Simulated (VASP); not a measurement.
# LuZn (P1) in VASP: further runs

LuZn is run at these levels: PBEsol; tasks: single point.

All numbers are computed with VASP 6.6.1; they aren't measurements. Logs are shortened: lines on timing, memory, paths and dates and some standing lists are left out, and cuts for length are marked.

## Step 1: The cell of the first run

The typed cell holds 8 atoms: a = 6.982 Å, b = 6.982 Å, c = 3.491 Å, α = 90.00°, β = 90.00°, γ = 90.00°.

## Step 2: Single point, PBEsol

File INCAR:

```
SYSTEM = LuZn
ALGO = Normal
EDIFF = 1E-6
ENCUT = 520
GGA = PS
GGA_COMPAT = .False.
ISIF = 2
ISMEAR = -1
LASPH = .True.
LCHARG = .False.
LREAL = .False.
LWAVE = .False.
NBANDS = 84
NELM = 120
PREC = Accurate
SIGMA = 0.02
```

File KPOINTS:

```
k-points
0
Gamma
  1 1 2
  0 0 0
```

File POSCAR:

```
LuZn
1.0
    6.9820000000      0.0000000000      0.0000000000
    0.0000000000      6.9820000000      0.0000000000
    0.0000000000      0.0000000000      3.4910000000
Lu Zn
4 4
Direct
    0.0028150960      0.0039841020      0.0018685190
    0.0001841879      0.5081132913     -0.0225602979
    0.4867585219      0.0005929533     -0.0015648811
    0.5049293899      0.4933095102      0.0115365225
    0.2495001432      0.2595845030      0.5196857634
    0.2391430822      0.7458511888      0.4833775423
    0.7621844744      0.2472944715      0.5358057863
    0.7588017760      0.7392431968      0.4828805500
```

Potentials or basis: VASP PAW PBE potentials, release 64 (Lu, Zn).

On the command line:

```bash
$ cat potpaw_PBE.64/Lu/POTCAR potpaw_PBE.64/Zn/POTCAR > POTCAR
$ mpirun -np 1 vasp_std > vasp.out
```

OUTCAR:

```text
SYSTEM = LuZn
   EDIFF = 1E-6
   ENCUT = 520
   GGA = PS
   ISIF = 2
   ISMEAR = -1
   LASPH = .True.
   LREAL = .False.
   NELM = 120
   PREC = Accurate

 ion  position               nearest neighbor table
   1  0.003  0.004  0.002-   7 2.89   6 2.97   5 3.00   8 3.02   7 3.03   6 3.04   5 3.07   8 3.10
                             3 3.38   2 3.46   2 3.52   3 3.60
   2  0.000  0.508  0.977-   8 2.90   7 2.91   6 2.92   8 2.93   5 2.93   6 2.94   5 3.10   7 3.14
                             4 3.46   1 3.46   1 3.52   4 3.53
   3  0.487  0.001  0.998-   5 2.97   6 3.00   7 3.05   5 3.05   6 3.06   8 3.13   8 3.19   7 3.19
                             1 3.38   4 3.44   4 3.54   1 3.60
   4  0.505  0.493  0.012-   5 2.97   8 2.97   7 2.99   5 3.00   6 3.04   8 3.08   7 3.09   6 3.15
                             3 3.44   2 3.46   2 3.53   3 3.54
   5  0.250  0.260  0.520-   2 2.93   4 2.97   3 2.97   1 3.00   4 3.00   3 3.05   1 3.07   2 3.10

   6  0.239  0.746  0.483-   2 2.92   2 2.94   1 2.97   3 3.00   1 3.04   4 3.04   3 3.06   4 3.15

   7  0.762  0.247  0.536-   1 2.89   2 2.91   4 2.99   1 3.03   3 3.05   4 3.09   2 3.14   3 3.19

   8  0.759  0.739  0.483-   2 2.90   2 2.93   4 2.97   1 3.02   4 3.08   1 3.10   3 3.13   3 3.19

  LATTYP: Found a simple tetragonal cell.
 ALAT       =     6.9820000000
 C/A-ratio  =     0.5000000000

  Lattice vectors:

 A1 = (   6.9820000000,   0.0000000000,   0.0000000000)
 A2 = (   0.0000000000,   6.9820000000,   0.0000000000)
 A3 = (   0.0000000000,   0.0000000000,   3.4910000000)

Analysis of symmetry for initial positions (statically):
=====================================================================
 Subroutine PRICEL returns:
 Original cell was already a primitive cell.

 Routine SETGRP: Setting up the symmetry group for a
 simple tetragonal supercell.

 Subroutine GETGRP returns: Found  1 space group operations
 (whereof  1 operations were pure point group operations)
 out of a pool of 16 trial point group operations.

The static configuration has the point symmetry C_1 .

Analysis of symmetry for dynamics (positions and initial velocities):
=====================================================================
 Subroutine PRICEL returns:
 Original cell was already a primitive cell.

 Routine SETGRP: Setting up the symmetry group for a
 simple tetragonal supercell.

 Subroutine GETGRP returns: Found  1 space group operations
 (whereof  1 operations were pure point group operations)
 out of a pool of 16 trial point group operations.

The dynamic configuration has the point symmetry C_1 .

 Subroutine INISYM returns: Found  1 space group operations
 (whereof  1 operations are pure point group operations),
 and found     1 'primitive' translations

----------------------------------------------------------------------------------------

                                     Primitive cell

  volume of cell :     170.1804

  direct lattice vectors                    reciprocal lattice vectors
     6.982000000  0.000000000  0.000000000     0.143225437  0.000000000  0.000000000
     0.000000000  6.982000000  0.000000000     0.000000000  0.143225437  0.000000000
     0.000000000  0.000000000  3.491000000     0.000000000  0.000000000  0.286450874

  length of vectors
     6.982000000  6.982000000  3.491000000     0.143225437  0.143225437  0.286450874

  position of ions in fractional coordinates (direct lattice)
     0.002815096  0.003984102  0.001868519
     0.000184188  0.508113291  0.977439702
     0.486758522  0.000592953  0.998435119
     0.504929390  0.493309510  0.011536523
     0.249500143  0.259584503  0.519685763
     0.239143082  0.745851189  0.483377542
     0.762184474  0.247294471  0.535805786
     0.758801776  0.739243197  0.482880550

  ion indices of the primitive-cell ions
   primitive index   ion index
                 1           1
                 2           2
                 3           3
                 4           4
                 5           5
                 6           6
                 7           7
                 8           8

----------------------------------------------------------------------------------------

 KPOINTS: k-points

Automatic generation of k-mesh.
 Grid dimensions read from file:
 generate k-points for:    1    1    2

 Generating k-lattice:

  Cartesian coordinates                     Fractional coordinates (reciprocal lattice)
     0.143225437  0.000000000  0.000000000     1.000000000  0.000000000  0.000000000
     0.000000000  0.143225437  0.000000000     0.000000000  1.000000000  0.000000000
     0.000000000  0.000000000  0.143225437     0.000000000  0.000000000  0.500000000

  Length of vectors
     0.143225437  0.143225437  0.143225437

  Shift w.r.t. Gamma in fractional coordinates (k-lattice)
     0.000000000  0.000000000  0.000000000

 Subroutine IBZKPT returns following result:
 ===========================================

 Found      2 irreducible k-points:

 Following reciprocal coordinates:
            Coordinates               Weight
  0.000000  0.000000  0.000000      1.000000
  0.000000  0.000000  0.500000      1.000000
   k-points           NKPTS =      2   k-points in BZ     NKDIM =      2   number of bands    NBANDS=     84
   number of dos      NEDOS =    301   number of ions     NIONS =      8
   total plane-waves  NPLWV =  81648
   dimension x,y,z NGX =    54 NGY =   54 NGZ =   28
   dimension x,y,z NGXF=   108 NGYF=  108 NGZF=   56
   ions per type =               4   4
   NGX,Y,Z   is equivalent  to a cutoff of  12.86, 12.86, 13.33 a.u.
   NGXF,Y,Z  is equivalent  to a cutoff of  25.72, 25.72, 26.67 a.u.
 SYSTEM =  LuZn
   PREC   = accura    normal or accurate (medium, high low for compatibility)
   ISTART =      0    job   : 0-new  1-cont  2-samecut
   ICHARG =      2    charge: 1-file 2-atom 10-const
   ISPIN  =      1    spin polarized calculation?
   LNONCOLLINEAR =      F non collinear calculations
   LSORBIT =      F    spin-orbit coupling
   LASPH  =      T    aspherical Exc in radial PAW
   ENCUT  =  520.0 eV  38.22 Ry    6.18 a.u.  12.98 12.98  6.49*2*pi/ulx,y,z
   NELM   =    120;   NELMIN=  2; NELMDL= -5     # of ELM steps
   EDIFF  = 0.1E-05   stopping-criterion for ELM
   LREAL  =      F    real-space projection
   EDIFFG = 0.1E-04   stopping-criterion for IOM
   NSW    =      0    number of steps for IOM
   IBRION =     -1    ionic relax: 0-MD 1-quasi-New 2-CG
   NFREE  =      0    steps in history (QN), initial steepest desc. (CG)
   ISIF   =      2    stress and relaxation
   ISYM   =      2    0-nonsym 1-usesym 2-fastsym
   POTIM  = 0.5000    time-step for ionic-motion
   TEBEG  =    0.0;   TEEND  =   0.0 temperature during run
   PSTRESS=    0.0 pullay stress
   NELECT =     148.0000    total number of electrons
   NUPDOWN=      -1.0000    fix difference up-down
   EMIN   =  10.00;   EMAX   =-10.00  energy-range for DOS
   EFERMI =   0.00;   METHOD = LEGACY
   ISMEAR =    -1;   SIGMA  =   0.02  broadening in eV -4-tet -1-fermi 0-gaus
   EFERMI_NEDOS =   21; number of points for ismear=-14 and -15
   IALGO  =     38    algorithm
   IMIX   =      4    mixing-type and parameters
     AMIX     =   0.40;   BMIX     =  1.00
     AMIX_MAG =   1.60;   BMIX_MAG =  1.00
  volume/ion in A,a.u.               =      21.27       143.55
  Fermi-wavevector in a.u.,A,eV,Ry     =   1.562640  2.952961 33.223294  2.441843
  Thomas-Fermi vector in A             =   2.665529
   LORBIT       =      0    0 simple, 1 ext, 2 COOP (PROOUT), +10 PAW based schemes
   GGA     = PS    functional components
   LHFCALC =     F    Hartree Fock is set to
   AEXX    =    0.0000 exact exchange contribution
   IVDW    =     0    specifies the selected vdW correction
   LEPSILON=     F    determine dielectric tensor
   LRPA    =     F    only Hartree local field effects (RPA)
 non-spin polarized calculation
  energy-cutoff  :      520.00
  volume of cell :      170.18
 maximum number of plane-waves:      4601
 NGX is ok and might be reduce to    50
   NGX = 25   NGY = 25   NGZ = 13

 number of electron     148.0000010 magnetization

 Free energy of the ion-electron system (eV)
  ---------------------------------------------------
  ext. energy  EPLUGINS =         0.00000000
  ---------------------------------------------------
  free energy    TOTEN  =       -28.27734663 eV

  energy without entropy =      -28.23705825  energy(sigma->0) =      -28.25720244

 E-fermi :   2.1633     XC(G=0): -11.3359

 val. band max:        2.0744236487   @ k =   0.0000   0.0000   0.5000
 cond. band min:       2.1712218146   @ k =   0.0000   0.0000   0.5000
 fundamental gap:      0.0967981659
 Fermi energy:         2.1633030382

 k-point     1 :       0.0000    0.0000    0.0000
  band No.  band energies     occupation
      1     -54.2780      2.00000
      2     -54.2535      2.00000
      3     -54.2221      2.00000
      4     -54.1154      2.00000
      5     -25.0443      2.00000
      6     -25.0383      2.00000
[... 76 lines left out ...]
     83       5.5663      0.00000
     84       7.1507      0.00000

 k-point     2 :       0.0000    0.0000    0.5000
  band No.  band energies     occupation
      1     -54.2697      2.00000
      2     -54.2451      2.00000
      3     -54.2137      2.00000
      4     -54.1069      2.00000
      5     -25.0347      2.00000
      6     -25.0111      2.00000
[... 76 lines left out ...]
     83       5.5542      0.00000
     84       5.5769      0.00000

------------------------ aborting loop because EDIFF is reached ----------------------------------------

  FORCE on cell =-STRESS in cart. coord.  units (eV):
  Direction    XX          YY          ZZ          XY          YZ          ZX
  --------------------------------------------------------------------------------------
  -------------------------------------------------------------------------------------
  Total       -1.1438656     -0.6717452     -1.1804556      0.3454765      0.2833269     -0.2220545
  in kB      -10.7690166     -6.3242007    -11.1134962      3.2525169      2.6674040     -2.0905505
  external PRESSURE =      -9.4022378 kB  Pullay stress =       0.0000000 kB

 VOLUME and BASIS-vectors are now :
 -----------------------------------------------------------------------------
  energy-cutoff  :      520.00
  volume of cell :      170.18
      direct lattice vectors                 reciprocal lattice vectors
     6.982000000  0.000000000  0.000000000     0.143225437  0.000000000  0.000000000
     0.000000000  6.982000000  0.000000000     0.000000000  0.143225437  0.000000000
     0.000000000  0.000000000  3.491000000     0.000000000  0.000000000  0.286450874

 POSITION                                       TOTAL-FORCE (eV/Angst)
 -----------------------------------------------------------------------------------
      0.01966      0.02782      0.00652        -0.377740      0.113626     -0.147546
      0.00129      3.54765      3.41224        -0.146954      0.082692     -0.085480
      3.39855      0.00414      3.48554         0.195624     -0.006253     -0.208523
      3.52542      3.44429      0.04027        -0.160571      0.322690     -0.176709
      1.74201      1.81242      1.81422         0.288184     -0.327628      0.066471
      1.66970      5.20753      1.68747         0.481457     -0.089196      0.290457
      5.32157      1.72661      1.87050        -0.206942     -0.269070     -0.073375
      5.29795      5.16140      1.68574        -0.073057      0.173138      0.334706
 -----------------------------------------------------------------------------------
    total drift:                               -0.000363     -0.001254     -0.003396

  FREE ENERGIE OF THE ION-ELECTRON SYSTEM (eV)
  ---------------------------------------------------
  free  energy   TOTEN  =       -28.2773466334 eV

  energy  without entropy=      -28.2370582531  energy(sigma->0) =      -28.25720244
```

It took 68 s on 1 thread of Intel Xeon Platinum 8259CL at 2.50GHz (Skylake/Cascade Lake), shared host; peak memory 0.26 GiB.

What came out:

- Free energy: -28.2773 eV
- Pressure: -0.9 GPa
- Largest force: 0.569 eV/Å
- Band gap on the k mesh: zero (bands 74 and 75 overlap by 0.40 eV)

Forces in eV/Å, atoms in the order of the input:
```
Lu  -0.378  0.114 -0.148
Lu  -0.147  0.083 -0.085
Lu   0.196 -0.006 -0.209
Lu  -0.161  0.323 -0.177
Zn   0.288 -0.328  0.066
Zn   0.481 -0.089  0.290
Zn  -0.207 -0.269 -0.073
Zn  -0.073  0.173  0.335
```

Caveat: the k points lie up to 0.90 Å⁻¹ apart, too coarse for converged energies, forces and pressures; the PAW data sets were made with another functional, which shifts forces and pressure a little; spin-orbit coupling is left out, which moves the levels of the heavy elements.

## Step 3: Single point, PBEsol

File INCAR:

```
PREC     = Accurate       # precision mode
ENCUT    = 520            # plane-wave cutoff, eV
EDIFF    = 1E-6           # SCF threshold, eV
ISMEAR   = -1             # smearing method
SIGMA    = 0.02           # smearing width, eV
LREAL    = F              # projectors in reciprocal space
LASPH    = T              # aspherical terms in the spheres
NELM     = 120            # most SCF steps
ALGO     = Normal         # electronic algorithm
ISIF     = 2              # what is computed and relaxed
LWAVE    = F              # write WAVECAR
LCHARG   = F              # write CHGCAR
GGA      = PS             # functional
NBANDS   = 84             # bands
GGA_COMPAT= F
```

File KPOINTS:

```
Automatic mesh
0
Gamma
  1 1 2
```

File POSCAR:

```
LuZn
1.0
    6.9820000000      0.0000000000      0.0000000000
    0.0000000000      6.9820000000      0.0000000000
    0.0000000000      0.0000000000      3.4910000000
Lu Zn
4 4
Direct
    0.0049619020      0.0056797479      0.0028756803
   -0.0004746491      0.5119571756     -0.0365577199
    0.4806205958      0.0018258379     -0.0016934976
    0.5095012890      0.4908613578      0.0151025494
    0.2485221999      0.2644031796      0.5262091091
    0.2327784302      0.7455943856      0.4746634202
    0.7670303638      0.2448053566      0.5577714122
    0.7623478946      0.7349961329      0.4740484102
```

Potentials or basis: VASP PAW PBE potentials, release 64 (Lu, Zn).

On the command line:

```bash
$ cat potpaw_PBE.64/Lu/POTCAR potpaw_PBE.64/Zn/POTCAR > POTCAR
$ mpirun -np 1 vasp_std > vasp.out
```

Run time: 70 s. Hardware: 1 thread of Intel Xeon Platinum 8259CL at 2.50GHz (Skylake/Cascade Lake), shared host; peak memory 0.26 GiB.

The run converged. Its results:

| Quantity | Value |
| --- | --- |
| Free energy | -28.1648 eV |
| Pressure | -0.2 GPa |
| Largest force | 0.720 eV/Å |
| Band gap on the k mesh | zero (bands 74 and 75 overlap by 0.38 eV) |

Forces in eV/Å, atoms in the order of the input:
```
Lu  -0.343  0.089 -0.196
Lu   0.039  0.084 -0.034
Lu   0.366 -0.112 -0.298
Lu  -0.195  0.382 -0.216
Zn   0.277 -0.414  0.110
Zn   0.607 -0.073  0.381
Zn  -0.494 -0.276 -0.190
Zn  -0.258  0.320  0.444
```

Stress tensor (GPa, compression positive):
```
-0.26  0.44 -0.13
 0.44  0.41  0.40
-0.13  0.40 -0.81
```

Levels at points of the mesh, in eV from the Fermi level:
| k point | band 70 | band 71 | band 72 | band 73 | band 74 | band 75 | band 76 | band 77 |
| --- | --- | --- | --- | --- | --- | --- | --- | --- |
| (0.00, 0.00, 0.00) | -3.61 | -0.18 | -0.13 | 0.01 | 0.30 | 0.33 | 0.77 | 0.81 |
| (0.00, 0.00, 0.50) | -1.61 | -1.60 | -0.25 | -0.17 | -0.14 | -0.08 | 0.01 | 0.03 |

Caveat: the k points lie up to 0.90 Å⁻¹ apart, too coarse for converged energies, forces and pressures; the PAW data sets were made with another functional, which shifts forces and pressure a little; spin-orbit coupling is left out, which moves the levels of the heavy elements.

The gap in the log of VASP goes by the Fermi energy; the results here count the filled bands.